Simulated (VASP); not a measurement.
# Sb2Ru (Pnnm) in VASP: single point with PBEsol

Aim: the single point of Sb2Ru with PBEsol.

Everything below comes from runs of VASP 6.6.1. Logs are shortened: lines on timing, memory, paths and dates and some standing lists are left out, and cuts for length are marked.

### Step 1. The cell of the first run

Symmetry: Pnnm, No. 58, orthorhombic system. The conventional cell has a = 5.951 Å, b = 6.674 Å, c = 3.179 Å, α = 90.00°, β = 90.00°, γ = 90.00°. Within 3.5 Å of Sb (site symmetry m) lie 3 Ru at 2.62 to 2.65 Å and 3 Sb at 2.89 to 3.18 Å. Within 3.5 Å of Ru (site symmetry 2/m) lie 6 Sb at 2.62 to 2.65 Å and 2 Ru at 3.18 Å.

### Step 2. Single point, PBEsol

Contents of POSCAR:

```
Sb2Ru
1.0
    5.9514000000      0.0000000000      0.0000000000
    0.0000000000      6.6743000000      0.0000000000
    0.0000000000      0.0000000000      3.1790000000
Sb Ru
4 2
Direct
    0.1820651368      0.3572321221      0.0000000000
    0.8179348632      0.6427678779      0.0000000000
    0.6820651368      0.1427678779      0.5000000000
    0.3179348632      0.8572321221      0.5000000000
    0.0000000000      0.0000000000      0.0000000000
    0.5000000000      0.5000000000      0.5000000000
```

Contents of INCAR.step1:

```
PREC     = Accurate       # precision mode
ENCUT    = 400            # plane-wave cutoff, eV
EDIFF    = 1E-6           # SCF threshold, eV
ISMEAR   = 0              # smearing method
SIGMA    = 0.1            # smearing width, eV
LREAL    = False          # projectors in reciprocal space
LASPH    = True           # aspherical terms in the spheres
NELM     = 120            # most SCF steps
ALGO     = Normal         # electronic algorithm
ISIF     = 2              # what is computed and relaxed
LWAVE    = False          # write WAVECAR
LCHARG   = True           # write CHGCAR
LMAXMIX  = 4              # l up to which the mixer works
GGA      = PS             # functional
NBANDS   = 33             # bands
GGA_COMPAT= False        
NEDOS    = 2001           # points of the DOS
LORBIT   = 11             # projections on sites
```

Contents of KPOINTS.step1:

```
regular mesh
0
Gamma
  6 6 12
```

Contents of INCAR.step2:

```
PREC     = Accurate       # precision mode
ENCUT    = 400            # plane-wave cutoff, eV
EDIFF    = 1E-6           # SCF threshold, eV
ISMEAR   = -5             # smearing method
SIGMA    = 0.1            # smearing width, eV
LREAL    = False          # projectors in reciprocal space
LASPH    = True           # aspherical terms in the spheres
NELM     = 120            # most SCF steps
ALGO     = Normal         # electronic algorithm
ISIF     = 2              # what is computed and relaxed
LWAVE    = False          # write WAVECAR
LCHARG   = False          # write CHGCAR
LMAXMIX  = 4              # l up to which the mixer works
GGA      = PS             # functional
LORBIT   = 11             # projections on sites
NBANDS   = 33             # bands
NEDOS    = 2001           # points of the DOS
ICHARG   = 11             # starting density
GGA_COMPAT= False
```

Contents of KPOINTS.step2:

```
regular mesh
0
Gamma
  9 9 18
```

Potentials or basis: VASP PAW PBE potentials, release 64 (Sb, Ru_pv).

Launch:

```sh
> cat potpaw_PBE.64/Sb/POTCAR potpaw_PBE.64/Ru_pv/POTCAR > POTCAR
> cp INCAR.step1 INCAR
> cp KPOINTS.step1 KPOINTS
> mpirun -np 1 vasp_std > vasp.out
> cp INCAR.step2 INCAR
> cp KPOINTS.step2 KPOINTS
> mpirun -np 1 vasp_std > vasp.out
```

OUTCAR:

```text
PREC = Accurate
   ENCUT = 400
   EDIFF = 1E-6
   ISMEAR = -5
   LREAL = False
   LASPH = True
   NELM = 120
   ISIF = 2
   GGA = PS
   LORBIT = 11
   ICHARG = 11

 ion  position               nearest neighbor table
   1  0.182  0.357  0.000-   5 2.62   6 2.65   6 2.65   2 2.89   3 3.66   3 3.66   3 3.66   3 3.66
                             4 3.78   4 3.78   4 3.78   4 3.78
   2  0.818  0.643  0.000-   5 2.62   6 2.65   6 2.65   1 2.89   4 3.66   4 3.66   4 3.66   4 3.66
                             3 3.78   3 3.78   3 3.78   3 3.78
   3  0.682  0.143  0.500-   6 2.62   5 2.65   5 2.65   4 2.89   1 3.66   1 3.66   1 3.66   1 3.66
                             2 3.78   2 3.78   2 3.78   2 3.78
   4  0.318  0.857  0.500-   6 2.62   5 2.65   5 2.65   3 2.89   2 3.66   2 3.66   2 3.66   2 3.66
                             1 3.78   1 3.78   1 3.78   1 3.78
   5  0.000  0.000  0.000-   1 2.62   2 2.62   3 2.65   4 2.65   3 2.65   4 2.65
   6  0.500  0.500  0.500-   3 2.62   4 2.62   1 2.65   2 2.65   1 2.65   2 2.65

  LATTYP: Found a simple orthorhombic cell.
 ALAT       =     3.1790000000
 B/A-ratio  =     1.8720981441
 C/A-ratio  =     2.0994966971

  Lattice vectors:

 A1 = (   0.0000000000,   0.0000000000,   3.1790000000)
 A2 = (   5.9514000000,   0.0000000000,   0.0000000000)
 A3 = (   0.0000000000,   6.6743000000,   0.0000000000)

Analysis of symmetry for initial positions (statically):
=====================================================================
 Subroutine PRICEL returns:
 Original cell was already a primitive cell.

 Routine SETGRP: Setting up the symmetry group for a
 simple orthorhombic supercell.

 Subroutine GETGRP returns: Found  8 space group operations
 (whereof  4 operations were pure point group operations)
 out of a pool of  8 trial point group operations.

The static configuration has the point symmetry C_2h.
 The point group associated with its full space group is D_2h.

Analysis of symmetry for dynamics (positions and initial velocities):
=====================================================================
 Subroutine PRICEL returns:
 Original cell was already a primitive cell.

 Routine SETGRP: Setting up the symmetry group for a
 simple orthorhombic supercell.

 Subroutine GETGRP returns: Found  8 space group operations
 (whereof  4 operations were pure point group operations)
 out of a pool of  8 trial point group operations.

The dynamic configuration has the point symmetry C_2h.
 The point group associated with its full space group is D_2h.

 Subroutine INISYM returns: Found  8 space group operations
 (whereof  4 operations are pure point group operations),
 and found     1 'primitive' translations

----------------------------------------------------------------------------------------

                                     Primitive cell

  volume of cell :     126.2744

  direct lattice vectors                    reciprocal lattice vectors
     5.951400000  0.000000000  0.000000000     0.168027691  0.000000000  0.000000000
     0.000000000  6.674300000  0.000000000     0.000000000  0.149828446  0.000000000
     0.000000000  0.000000000  3.179000000     0.000000000  0.000000000  0.314564328

  length of vectors
     5.951400000  6.674300000  3.179000000     0.168027691  0.149828446  0.314564328

  position of ions in fractional coordinates (direct lattice)
     0.182065137  0.357232122  0.000000000
     0.817934863  0.642767878  0.000000000
     0.682065137  0.142767878  0.500000000
     0.317934863  0.857232122  0.500000000
     0.000000000  0.000000000  0.000000000
     0.500000000  0.500000000  0.500000000

  ion indices of the primitive-cell ions
   primitive index   ion index
                 1           1
                 2           2
                 3           3
                 4           4
                 5           5
                 6           6

----------------------------------------------------------------------------------------

 KPOINTS: regular mesh

Automatic generation of k-mesh.
 Grid dimensions read from file:
 generate k-points for:    9    9   18

 Generating k-lattice:

  Cartesian coordinates                     Fractional coordinates (reciprocal lattice)
     0.018669743  0.000000000  0.000000000     0.111111111  0.000000000  0.000000000
     0.000000000  0.016647605  0.000000000     0.000000000  0.111111111  0.000000000
     0.000000000  0.000000000  0.017475796     0.000000000  0.000000000  0.055555556

  Length of vectors
     0.018669743  0.016647605  0.017475796

  Shift w.r.t. Gamma in fractional coordinates (k-lattice)
     0.000000000  0.000000000  0.000000000

 TETIRR: Found   4347 inequivalent tetrahedra from     8748

 Subroutine IBZKPT returns following result:
 ===========================================

 Found    250 irreducible k-points:

 Following reciprocal coordinates:
            Coordinates               Weight
  0.000000  0.000000  0.000000      1.000000
  0.111111  0.000000  0.000000      2.000000
  0.222222  0.000000  0.000000      2.000000
  0.333333  0.000000  0.000000      2.000000
  0.444444  0.000000  0.000000      2.000000
  0.000000  0.111111  0.000000      2.000000
[... 16 lines left out ...]
  0.222222  0.444444  0.000000      4.000000
  0.333333  0.444444  0.000000      4.000000
 [... further k-points ...]
   k-points           NKPTS =    250   k-points in BZ     NKDIM =    250   number of bands    NBANDS=     33
   number of dos      NEDOS =   2001   number of ions     NIONS =      6
   total plane-waves  NPLWV =  46080
   dimension x,y,z NGX =    40 NGY =   48 NGZ =   24
   dimension x,y,z NGXF=    80 NGYF=   96 NGZF=   48
   ions per type =               4   2
   NGX,Y,Z   is equivalent  to a cutoff of  11.17, 11.96, 12.55 a.u.
   NGXF,Y,Z  is equivalent  to a cutoff of  22.35, 23.91, 25.10 a.u.
 SYSTEM =  unknown system
   PREC   = accura    normal or accurate (medium, high low for compatibility)
   ISTART =      0    job   : 0-new  1-cont  2-samecut
   ICHARG =     11    charge: 1-file 2-atom 10-const
   ISPIN  =      1    spin polarized calculation?
   LNONCOLLINEAR =      F non collinear calculations
   LSORBIT =      F    spin-orbit coupling
   LASPH  =      T    aspherical Exc in radial PAW
   ENCUT  =  400.0 eV  29.40 Ry    5.42 a.u.   9.71 10.88  5.18*2*pi/ulx,y,z
   NELM   =    120;   NELMIN=  2; NELMDL=  0     # of ELM steps
   EDIFF  = 0.1E-05   stopping-criterion for ELM
   LREAL  =      F    real-space projection
   EDIFFG = 0.1E-04   stopping-criterion for IOM
   NSW    =      0    number of steps for IOM
   IBRION =     -1    ionic relax: 0-MD 1-quasi-New 2-CG
   NFREE  =      0    steps in history (QN), initial steepest desc. (CG)
   ISIF   =      2    stress and relaxation
   ISYM   =      2    0-nonsym 1-usesym 2-fastsym
   POTIM  = 0.5000    time-step for ionic-motion
   TEBEG  =    0.0;   TEEND  =   0.0 temperature during run
   PSTRESS=    0.0 pullay stress
   NELECT =      48.0000    total number of electrons
   NUPDOWN=      -1.0000    fix difference up-down
   EMIN   =  10.00;   EMAX   =-10.00  energy-range for DOS
   EFERMI =   0.00;   METHOD = LEGACY
   ISMEAR =    -5;   SIGMA  =   0.10  broadening in eV -4-tet -1-fermi 0-gaus
   EFERMI_NEDOS =   21; number of points for ismear=-14 and -15
   IALGO  =     38    algorithm
   IMIX   =      4    mixing-type and parameters
     AMIX     =   0.40;   BMIX     =  1.00
     AMIX_MAG =   1.60;   BMIX_MAG =  1.00
  volume/ion in A,a.u.               =      21.05       142.02
  Fermi-wavevector in a.u.,A,eV,Ry     =   1.185906  2.241037 19.134853  1.406372
  Thomas-Fermi vector in A             =   2.322089
   LORBIT       =     11    0 simple, 1 ext, 2 COOP (PROOUT), +10 PAW based schemes
   GGA     = PS    functional components
   LHFCALC =     F    Hartree Fock is set to
   AEXX    =    0.0000 exact exchange contribution
   IVDW    =     0    specifies the selected vdW correction
   LEPSILON=     F    determine dielectric tensor
   LRPA    =     F    only Hartree local field effects (RPA)
 non-spin polarized calculation
 Fermi weights with tetrahedron method with Bloechl corrections
  energy-cutoff  :      400.00
  volume of cell :      126.27
 maximum number of plane-waves:      2330
 NGX is ok and might be reduce to    40

 number of electron      47.9999978 magnetization

 Free energy of the ion-electron system (eV)
  ---------------------------------------------------
  ext. energy  EPLUGINS =         0.00000000
  ---------------------------------------------------
  free energy    TOTEN  =       -40.15614777 eV

  energy without entropy =      -40.15614777  energy(sigma->0) =      -40.15614777

 E-fermi :   9.5036     XC(G=0): -11.3813

 val. band max:        9.4899927013   @ k =   0.4444   0.4444   0.5000
 cond. band min:       9.5327116054   @ k =   0.0000   0.0000   0.2778
 fundamental gap:      0.0427189041
 Fermi energy:         9.5035962345

 k-point     1 :       0.0000    0.0000    0.0000
  band No.  band energies     occupation
      1     -32.7461      2.00000
      2     -32.7443      2.00000
      3     -32.7027      2.00000
      4     -32.7016      2.00000
      5     -32.4819      2.00000
      6     -32.4790      2.00000
[... 25 lines left out ...]
     32      16.1908      0.00000
     33      16.5092      0.00000

 k-point     2 :       0.1111    0.0000    0.0000
  band No.  band energies     occupation
      1     -32.7460      2.00000
      2     -32.7444      2.00000
      3     -32.7025      2.00000
      4     -32.7017      2.00000
      5     -32.4819      2.00000
      6     -32.4790      2.00000
[... 784 lines left out ...]
 k-point    24 :       0.3333    0.4444    0.0000
  band No.  band energies     occupation
      1     -32.7454      2.00000
      2     -32.7452      2.00000
      3     -32.7024      2.00000
      4     -32.7023      2.00000
      5     -32.4809      2.00000
      6     -32.4805      2.00000
[... 25 lines left out ...]
     32      15.3195      0.00000
     33      15.5323      0.00000

 [... further k-points ...]

------------------------ aborting loop because EDIFF is reached ----------------------------------------

  FORCE on cell =-STRESS in cart. coord.  units (eV):
  Direction    XX          YY          ZZ          XY          YZ          ZX
  --------------------------------------------------------------------------------------
  -------------------------------------------------------------------------------------
  Total       -0.3021552     -0.7386236     -0.3787215     -0.0000000      0.0000000      0.0000000
  in kB       -3.8337636     -9.3717003     -4.8052407     -0.0000000      0.0000000      0.0000000
  external PRESSURE =      -6.0035682 kB  Pullay stress =       0.0000000 kB

 VOLUME and BASIS-vectors are now :
 -----------------------------------------------------------------------------
  energy-cutoff  :      400.00
  volume of cell :      126.27
      direct lattice vectors                 reciprocal lattice vectors
     5.951400000  0.000000000  0.000000000     0.168027691  0.000000000  0.000000000
     0.000000000  6.674300000  0.000000000     0.000000000  0.149828446  0.000000000
     0.000000000  0.000000000  3.179000000     0.000000000  0.000000000  0.314564328

 POSITION                                       TOTAL-FORCE (eV/Angst)
 -----------------------------------------------------------------------------------
      1.08354      2.38427      0.00000         0.021203     -0.028281      0.000000
      4.86786      4.29003      0.00000        -0.021203      0.028281      0.000000
      4.05924      0.95288      1.58950         0.021203      0.028281      0.000000
      1.89216      5.72142      1.58950        -0.021203     -0.028281     -0.000000
      0.00000      0.00000      0.00000        -0.000000      0.000000      0.000000
      2.97570      3.33715      1.58950        -0.000000      0.000000      0.000000
 -----------------------------------------------------------------------------------
    total drift:                               -0.000000      0.000000     -0.000000

  FREE ENERGIE OF THE ION-ELECTRON SYSTEM (eV)
  ---------------------------------------------------
  free  energy   TOTEN  =       -40.1561477658 eV

  energy  without entropy=      -40.1561477658  energy(sigma->0) =      -40.15614777

 total charge

# of ion       s       p       d       tot
------------------------------------------
    1        1.145   1.238   0.071   2.454
    2        1.145   1.238   0.071   2.454
    3        1.145   1.238   0.071   2.454
    4        1.145   1.238   0.071   2.454
    5        0.307   6.255   6.163  12.726
    6        0.307   6.255   6.163  12.726
--------------------------------------------------
tot          5.196  17.461  12.609  35.267
```

Run time: 4.9 min. Hardware: 1 thread of Intel Xeon 6975P-C (Granite Rapids), shared host; peak memory 0.61 GiB.

Results:

- Valence electrons inside the program's atomic spheres: Sb 2.45; Ru 12.73

Caveat: the PAW data sets were made with another functional, which shifts forces and pressure a little; spin-orbit coupling is left out, which moves the levels of the heavy elements.
